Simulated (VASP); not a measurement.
# Li4VO4F (P2_1) in VASP: electric field gradients with r2SCAN

Aim: the electric field gradients of Li4VO4F with r2SCAN.

Program: VASP 6.6.1. These are calculated values, not measurements. Logs are shortened: lines on timing, memory, paths and dates and some standing lists are left out, and cuts for length are marked.

**1. The cell of the first run**

The structure is monoclinic, space group P2_1 (No. 4). The conventional cell has a = 5.133 Å, b = 9.412 Å, c = 5.549 Å, α = 90.00°, β = 116.69°, γ = 90.00°. Within 2.5 Å of Li (site symmetry 1) lie 1 F at 1.88 Å and 3 O at 1.97 to 2.14 Å. Within 2.4 Å of Li (site symmetry 1) lie 1 F at 1.83 Å and 3 O at 1.98 to 2.06 Å. Within 2.8 Å of Li (site symmetry 1) lie 1 F at 1.87 Å and 3 O at 1.98 to 2.04 Å and 4 Li at 2.59 to 2.73 Å. Li (site symmetry 1) has 1 F at 1.85 Å and 4 O at 2.01 to 2.69 Å and 6 Li at 2.59 to 3.01 Å and 1 V at 2.92 Å within 3.1 Å. Within 2.3 Å of V (site symmetry 1) lie 4 O at 1.72 to 1.77 Å. Within 2.3 Å of O (site symmetry 1) lie 1 V at 1.75 Å and 3 Li at 2.02 to 2.06 Å. Within 2.3 Å of O (site symmetry 1) lie 1 V at 1.72 Å and 2 Li at 1.98 to 2.03 Å. Within 2.3 Å of O (site symmetry 1) lie 1 V at 1.75 Å and 4 Li at 2.01 to 2.14 Å.

**2. Electric field gradients, r2SCAN**

Input file POSCAR:

```
Li4VO4F
1.0
    5.1334260000      0.0000000000      0.0000000000
    0.0000000000      9.4123880000      0.0000000000
   -2.4924880000      0.0000000000      4.9573390000
Li V O F
8 2 8 2
Direct
    0.5702260000      0.5224580000      0.8824660000
    0.3987790000      0.7512770000      0.5355650000
    0.1922170000      0.4959290000      0.3484800000
    0.2588590000      0.0422220000      0.5701050000
    0.7411410000      0.5422220000      0.4298950000
    0.8077830000      0.9959290000      0.6515200000
    0.6012210000      0.2512770000      0.4644350000
    0.4297740000      0.0224580000      0.1175340000
    0.8757380000      0.2179770000      0.1149700000
    0.1242620000      0.7179770000      0.8850300000
    0.6337520000      0.1457520000      0.8022830000
    0.7740960000      0.7007320000      0.8469050000
    0.1512960000      0.6128910000      0.6361120000
    0.1859470000      0.8949750000      0.8183880000
    0.8140530000      0.3949750000      0.1816120000
    0.8487040000      0.1128910000      0.3638880000
    0.2259040000      0.2007320000      0.1530950000
    0.3662480000      0.6457520000      0.1977170000
    0.5625130000      0.4275250000      0.5817940000
    0.4374870000      0.9275250000      0.4182060000
```

Input file INCAR.step1:

```
PREC = Accurate
ENCUT = 520
ISMEAR = -1
SIGMA = 0.02
LREAL = Auto
LASPH = True
NELM = 100
NBANDS = 72
GGA = PE
ALGO = Normal
EDIFF = 1E-4
LWAVE = True
LCHARG = False
```

Input file INCAR.step2:

```
PREC = Accurate
ENCUT = 520
EDIFF = 1E-8
ISMEAR = -1
SIGMA = 0.02
LREAL = Auto
LASPH = True
NELM = 100
ALGO = Normal
ISIF = 2
LWAVE = False
LCHARG = False
METAGGA = R2SCAN
LMIXTAU = True
LEFG = True
NBANDS = 72
ISTART = 1
```

Input file KPOINTS:

```
regular mesh
0
Gamma
  5 3 5
```

Potentials or basis: VASP PAW PBE potentials, release 64 (Li_sv, V_sv, O, F).

Command:

```console
$ cat potpaw_PBE.64/Li_sv/POTCAR potpaw_PBE.64/V_sv/POTCAR potpaw_PBE.64/O/POTCAR potpaw_PBE.64/F/POTCAR > POTCAR
$ cp INCAR.step1 INCAR
$ mpirun -np 1 vasp_std > vasp.out
$ cp INCAR.step2 INCAR
$ mpirun -np 1 vasp_std > vasp.out
```

OUTCAR:

```text
PREC = Accurate
   ENCUT = 520
   EDIFF = 1E-8
   ISMEAR = -1
   LREAL = Auto
   LASPH = True
   NELM = 100
   ISIF = 2
   METAGGA = R2SCAN
   ISTART = 1

 ion  position               nearest neighbor table
   1  0.570  0.522  0.882-  19 1.88  15 1.97  12 2.03  13 2.14
   2  0.399  0.751  0.536-  20 1.83  12 1.98  18 2.06  13 2.06
   3  0.192  0.496  0.348-  19 1.87  15 1.98  13 2.03  18 2.04   5 2.59
   4  0.259  0.042  0.570-  20 1.85  16 2.01  11 2.02  14 2.10   6 2.59
   5  0.741  0.542  0.430-  19 1.85  13 2.01  18 2.02  15 2.10   3 2.59
   6  0.808  0.996  0.652-  20 1.87  14 1.98  16 2.03  11 2.04   4 2.59
   7  0.601  0.251  0.464-  19 1.83  17 1.98  11 2.06  16 2.06
   8  0.430  0.022  0.118-  20 1.88  14 1.97  17 2.03  16 2.14
   9  0.876  0.218  0.115-  17 1.72  16 1.75  11 1.75  15 1.77
  10  0.124  0.718  0.885-  12 1.72  13 1.75  18 1.75  14 1.77
  11  0.634  0.146  0.802-   9 1.75   4 2.02   6 2.04   7 2.06
  12  0.774  0.701  0.847-  10 1.72   2 1.98   1 2.03
  13  0.151  0.613  0.636-  10 1.75   5 2.01   3 2.03   2 2.06   1 2.14
  14  0.186  0.895  0.818-  10 1.77   8 1.97   6 1.98   4 2.10
  15  0.814  0.395  0.182-   9 1.77   1 1.97   3 1.98   5 2.10
  16  0.849  0.113  0.364-   9 1.75   4 2.01   6 2.03   7 2.06   8 2.14
  17  0.226  0.201  0.153-   9 1.72   7 1.98   8 2.03
  18  0.366  0.646  0.198-  10 1.75   5 2.02   3 2.04   2 2.06
  19  0.563  0.428  0.582-   7 1.83   5 1.85   3 1.87   1 1.88
  20  0.437  0.928  0.418-   2 1.83   4 1.85   6 1.87   8 1.88

  LATTYP: Found a simple monoclinic cell.
 ALAT       =     5.1334260000
 B/A-ratio  =     1.8335489788
 C/A-ratio  =     1.0808896597
 COS(beta)  =    -0.4492048204

  Lattice vectors:

 A1 = (   5.1334260000,   0.0000000000,   0.0000000000)
 A2 = (   0.0000000000,   9.4123880000,   0.0000000000)
 A3 = (  -2.4924880000,   0.0000000000,   4.9573390000)

Analysis of symmetry for initial positions (statically):
=====================================================================
 Subroutine PRICEL returns:
 Original cell was already a primitive cell.

 Routine SETGRP: Setting up the symmetry group for a
 simple monoclinic supercell.

 Subroutine GETGRP returns: Found  2 space group operations
 (whereof  1 operations were pure point group operations)
 out of a pool of  4 trial point group operations.

The static configuration has the point symmetry C_1 .
 The point group associated with its full space group is C_2 .

Analysis of symmetry for dynamics (positions and initial velocities):
=====================================================================
 Subroutine PRICEL returns:
 Original cell was already a primitive cell.

 Routine SETGRP: Setting up the symmetry group for a
 simple monoclinic supercell.

 Subroutine GETGRP returns: Found  2 space group operations
 (whereof  1 operations were pure point group operations)
 out of a pool of  4 trial point group operations.

The dynamic configuration has the point symmetry C_1 .
 The point group associated with its full space group is C_2 .

 Subroutine INISYM returns: Found  2 space group operations
 (whereof  1 operations are pure point group operations),
 and found     1 'primitive' translations

----------------------------------------------------------------------------------------

                                     Primitive cell

  volume of cell :     239.5277

  direct lattice vectors                    reciprocal lattice vectors
     5.133426000  0.000000000  0.000000000     0.194801678  0.000000000  0.097943846
     0.000000000  9.412388000  0.000000000     0.000000000  0.106242964  0.000000000
    -2.492488000  0.000000000  4.957339000     0.000000000  0.000000000  0.201721125

  length of vectors
     5.133426000  9.412388000  5.548667082     0.218038278  0.106242964  0.201721125

  position of ions in fractional coordinates (direct lattice)
     0.570226000  0.522458000  0.882466000
     0.398779000  0.751277000  0.535565000
     0.192217000  0.495929000  0.348480000
[... 118 lines left out ...]
   ISIF   =      2    stress and relaxation
   ISYM   =      2    0-nonsym 1-usesym 2-fastsym
   POTIM  = 0.5000    time-step for ionic-motion
   TEBEG  =    0.0;   TEEND  =   0.0 temperature during run
   PSTRESS=    0.0 pullay stress
   NELECT =     112.0000    total number of electrons
   NUPDOWN=      -1.0000    fix difference up-down
   EMIN   =  10.00;   EMAX   =-10.00  energy-range for DOS
   EFERMI =   0.00;   METHOD = LEGACY
   ISMEAR =    -1;   SIGMA  =   0.02  broadening in eV -4-tet -1-fermi 0-gaus
   EFERMI_NEDOS =   21; number of points for ismear=-14 and -15
   IALGO  =     38    algorithm
   IMIX   =      4    mixing-type and parameters
     AMIX     =   0.40;   BMIX     =  1.00
     AMIX_MAG =   1.60;   BMIX_MAG =  1.00
  volume/ion in A,a.u.               =      11.98        80.82
  Fermi-wavevector in a.u.,A,eV,Ry     =   1.270659  2.401197 21.967607  1.614574
  Thomas-Fermi vector in A             =   2.403634
   LORBIT       =      0    0 simple, 1 ext, 2 COOP (PROOUT), +10 PAW based schemes
   METAGGA = R2SCAN    functional components
   LHFCALC =     F    Hartree Fock is set to
   AEXX    =    0.0000 exact exchange contribution
   IVDW    =     0    specifies the selected vdW correction
   LEPSILON=     F    determine dielectric tensor
   LRPA    =     F    only Hartree local field effects (RPA)
 non-spin polarized calculation
  energy-cutoff  :      520.00
  volume of cell :      239.53
 maximum number of plane-waves:      6470
 NGX is ok and might be reduce to    40
   NGX = 19   NGY = 35   NGZ = 21

 number of electron     112.0000001 magnetization

 Free energy of the ion-electron system (eV)
  ---------------------------------------------------
  ext. energy  EPLUGINS =         0.00000000
  ---------------------------------------------------
  free energy    TOTEN  =      -153.69358438 eV

  energy without entropy =     -153.69358438  energy(sigma->0) =     -153.69358438

 E-fermi :  -0.1748     XC(G=0):  -9.2143

 val. band max:       -0.8420139546   @ k =   0.4000   0.0000   0.0000
 cond. band min:       3.1823203700   @ k =   0.4000   0.0000   0.0000
 fundamental gap:      4.0243343245
 Fermi energy:        -0.1747876687

 k-point     1 :       0.0000    0.0000    0.0000
  band No.  band energies     occupation
      1     -66.7579      2.00000
      2     -66.7579      2.00000
      3     -44.6362      2.00000
      4     -44.6352      2.00000
      5     -44.5942      2.00000
      6     -44.5942      2.00000
[... 1693 lines left out ...]
     67       7.2154      0.00000
     68       7.3058      0.00000

 [... further k-points ...]

 [bands above 68 left out]

------------------------ aborting loop because EDIFF is reached ----------------------------------------

  FORCE on cell =-STRESS in cart. coord.  units (eV):
  Direction    XX          YY          ZZ          XY          YZ          ZX
  --------------------------------------------------------------------------------------
  -------------------------------------------------------------------------------------
  Total       -8.4831751     -7.7636693     -7.9121773      0.0000000      0.0000000     -0.4284798
  in kB      -56.7431271    -51.9304236    -52.9237793      0.0000000      0.0000000     -2.8660593
  external PRESSURE =     -53.8657767 kB  Pullay stress =       0.0000000 kB

 VOLUME and BASIS-vectors are now :
 -----------------------------------------------------------------------------
  energy-cutoff  :      520.00
  volume of cell :      239.53
      direct lattice vectors                 reciprocal lattice vectors
     5.133426000  0.000000000  0.000000000     0.194801678  0.000000000  0.097943846
     0.000000000  9.412388000  0.000000000     0.000000000  0.106242964  0.000000000
    -2.492488000  0.000000000  4.957339000     0.000000000  0.000000000  0.201721125

 POSITION                                       TOTAL-FORCE (eV/Angst)
 -----------------------------------------------------------------------------------
      0.72768      4.91758      4.37468         0.117738     -0.076620     -0.115575
      0.71221      7.07131      2.65498         0.153054      0.025984     -0.075195
      0.11815      4.66788      1.72753         0.138449      0.038117      0.007510
     -0.09215      0.39741      2.82620         0.057331     -0.077932      0.037511
      2.73308      5.10360      2.13114        -0.057331     -0.077932     -0.037511
      2.52279      9.37407      3.22981        -0.138449      0.038117     -0.007510
[... 12 lines left out ...]
      1.43750      4.02403      2.88415         0.007016      0.095522     -0.153893
      1.20343      8.73023      2.07319        -0.007016      0.095522      0.153893
 -----------------------------------------------------------------------------------
    total drift:                                0.000002     -0.091602     -0.000004

  FREE ENERGIE OF THE ION-ELECTRON SYSTEM (eV)
  ---------------------------------------------------
  free  energy   TOTEN  =      -153.6935843818 eV

  energy  without entropy=     -153.6935843818  energy(sigma->0) =     -153.69358438

 Electric field gradients (V/A^2)
---------------------------------------------------------------------
 ion       V_xx      V_yy      V_zz      V_xy      V_xz      V_yz
---------------------------------------------------------------------
   1       0.284    -0.311     0.028     0.160    -0.160     0.301
   2       0.274     0.037    -0.311    -0.503     0.094     0.194
   3      -0.272     0.218     0.054    -0.457    -0.202     0.094
   4      -0.222    -0.003     0.225     0.068    -0.420    -0.120
   5      -0.222    -0.003     0.225    -0.068    -0.420     0.120
   6      -0.272     0.218     0.054     0.457    -0.202    -0.094
[... 12 lines left out ...]
  19       8.188    -6.012    -2.176    -4.503    -0.638     8.154
  20       8.188    -6.012    -2.176     4.503    -0.638    -8.154
---------------------------------------------------------------------

 Electric field gradients after diagonalization (V/A^2)
 (convention: |V_zz| > |V_xx| > |V_yy|)
----------------------------------------------------------------------
 ion       V_xx      V_yy      V_zz     asymmetry (V_yy - V_xx)/ V_zz
----------------------------------------------------------------------
   1       0.361     0.184    -0.545       0.325
   2      -0.549    -0.126     0.675       0.627
   3       0.561     0.011    -0.572       0.960
   4      -0.474    -0.040     0.514       0.845
   5      -0.474    -0.040     0.514       0.845
   6       0.561     0.011    -0.572       0.960
[... 12 lines left out ...]
  19      10.394     2.554   -12.949       0.605
  20      10.394     2.554   -12.949       0.605
----------------------------------------------------------------------

           NMR quadrupolar parameters

 Cq : quadrupolar parameter    Cq=e*Q*V_zz/h
 eta: asymmetry parameters     (V_yy - V_xx)/ V_zz
 Q  : nuclear electric quadrupole moment in mb (millibarn)
----------------------------------------------------------------------
 ion       Cq(MHz)       eta       Q (mb)
----------------------------------------------------------------------
   1      -0.001       0.325       1.000
   2       0.002       0.627       1.000
   3      -0.001       0.960       1.000
   4       0.001       0.845       1.000
   5       0.001       0.845       1.000
   6      -0.001       0.960       1.000
[... 12 lines left out ...]
  19      -0.031       0.605       1.000
  20      -0.031       0.605       1.000
----------------------------------------------------------------------
```

Wall time 44 min (1 thread of AMD EPYC 9R45 (Zen 5), shared host); peak memory 0.51 GiB.

Results:

```yaml
Free_energy: -153.6936 eV
Largest_force: 1.052 eV/Å
Band_gap_on_the_k_mesh: 4.02 eV
Largest_electric_field_gradient_by_atom: Li -0.5, +0.7, -0.6, +0.5 (each value once); V -25.5; O +20.5, +16.1, +23.8, +25.4 (each value once); F -12.9 V/Å²
```

Forces in eV/Å, atoms in the order of the input:
```
Li   0.118 -0.077 -0.116
Li   0.153  0.026 -0.075
Li   0.138  0.038  0.008
Li   0.057 -0.078  0.038
Li  -0.057 -0.078 -0.038
Li  -0.138  0.038 -0.008
Li  -0.153  0.026  0.075
Li  -0.118 -0.077  0.116
V    0.408 -0.135 -0.109
V   -0.408 -0.135  0.109
O    0.220  0.325  0.795
O    1.051  0.024 -0.040
O   -0.165  0.377  0.320
O   -0.240 -0.596  0.176
O    0.240 -0.596 -0.176
O    0.165  0.377 -0.320
O   -1.051  0.024  0.040
O   -0.220  0.325 -0.795
F    0.007  0.096 -0.154
F   -0.007  0.096  0.154
```

Electric field gradients, principal values (V/Å²):
| atom | least | middle | greatest (by size) |
| --- | --- | --- | --- |
| 1 Li | 0.184 | 0.361 | -0.545 |
| 2 Li | -0.126 | -0.549 | 0.675 |
| 3 Li | 0.011 | 0.561 | -0.572 |
| 4 Li | -0.040 | -0.474 | 0.514 |
| 5 Li | -0.040 | -0.474 | 0.514 |
| 6 Li | 0.011 | 0.561 | -0.572 |
| 7 Li | -0.126 | -0.549 | 0.675 |
| 8 Li | 0.184 | 0.361 | -0.545 |
| 9 V | 1.316 | 24.218 | -25.534 |
| 10 V | 1.316 | 24.218 | -25.534 |
| 11 O | -4.464 | -15.992 | 20.456 |
| 12 O | -0.992 | -15.109 | 16.101 |
| 13 O | -10.136 | -13.704 | 23.840 |
| 14 O | -8.192 | -17.163 | 25.356 |
| 15 O | -8.192 | -17.163 | 25.356 |
| 16 O | -10.136 | -13.704 | 23.840 |
| 17 O | -0.992 | -15.109 | 16.101 |
| 18 O | -4.464 | -15.992 | 20.456 |
| 19 F | 2.554 | 10.394 | -12.949 |
| 20 F | 2.554 | 10.394 | -12.949 |

Caveat: the cutoff is under 1.25 times the usual one of these potentials, so pressure, stress and relaxed cells hold a basis-set (Pulay) error; without QUAD_EFG the Cq values of the log hold for a quadrupole moment of 1 mb, not for the nuclei; the PAW data sets were made with another functional, which shifts forces and pressure a little. A k mesh can miss the band edges.
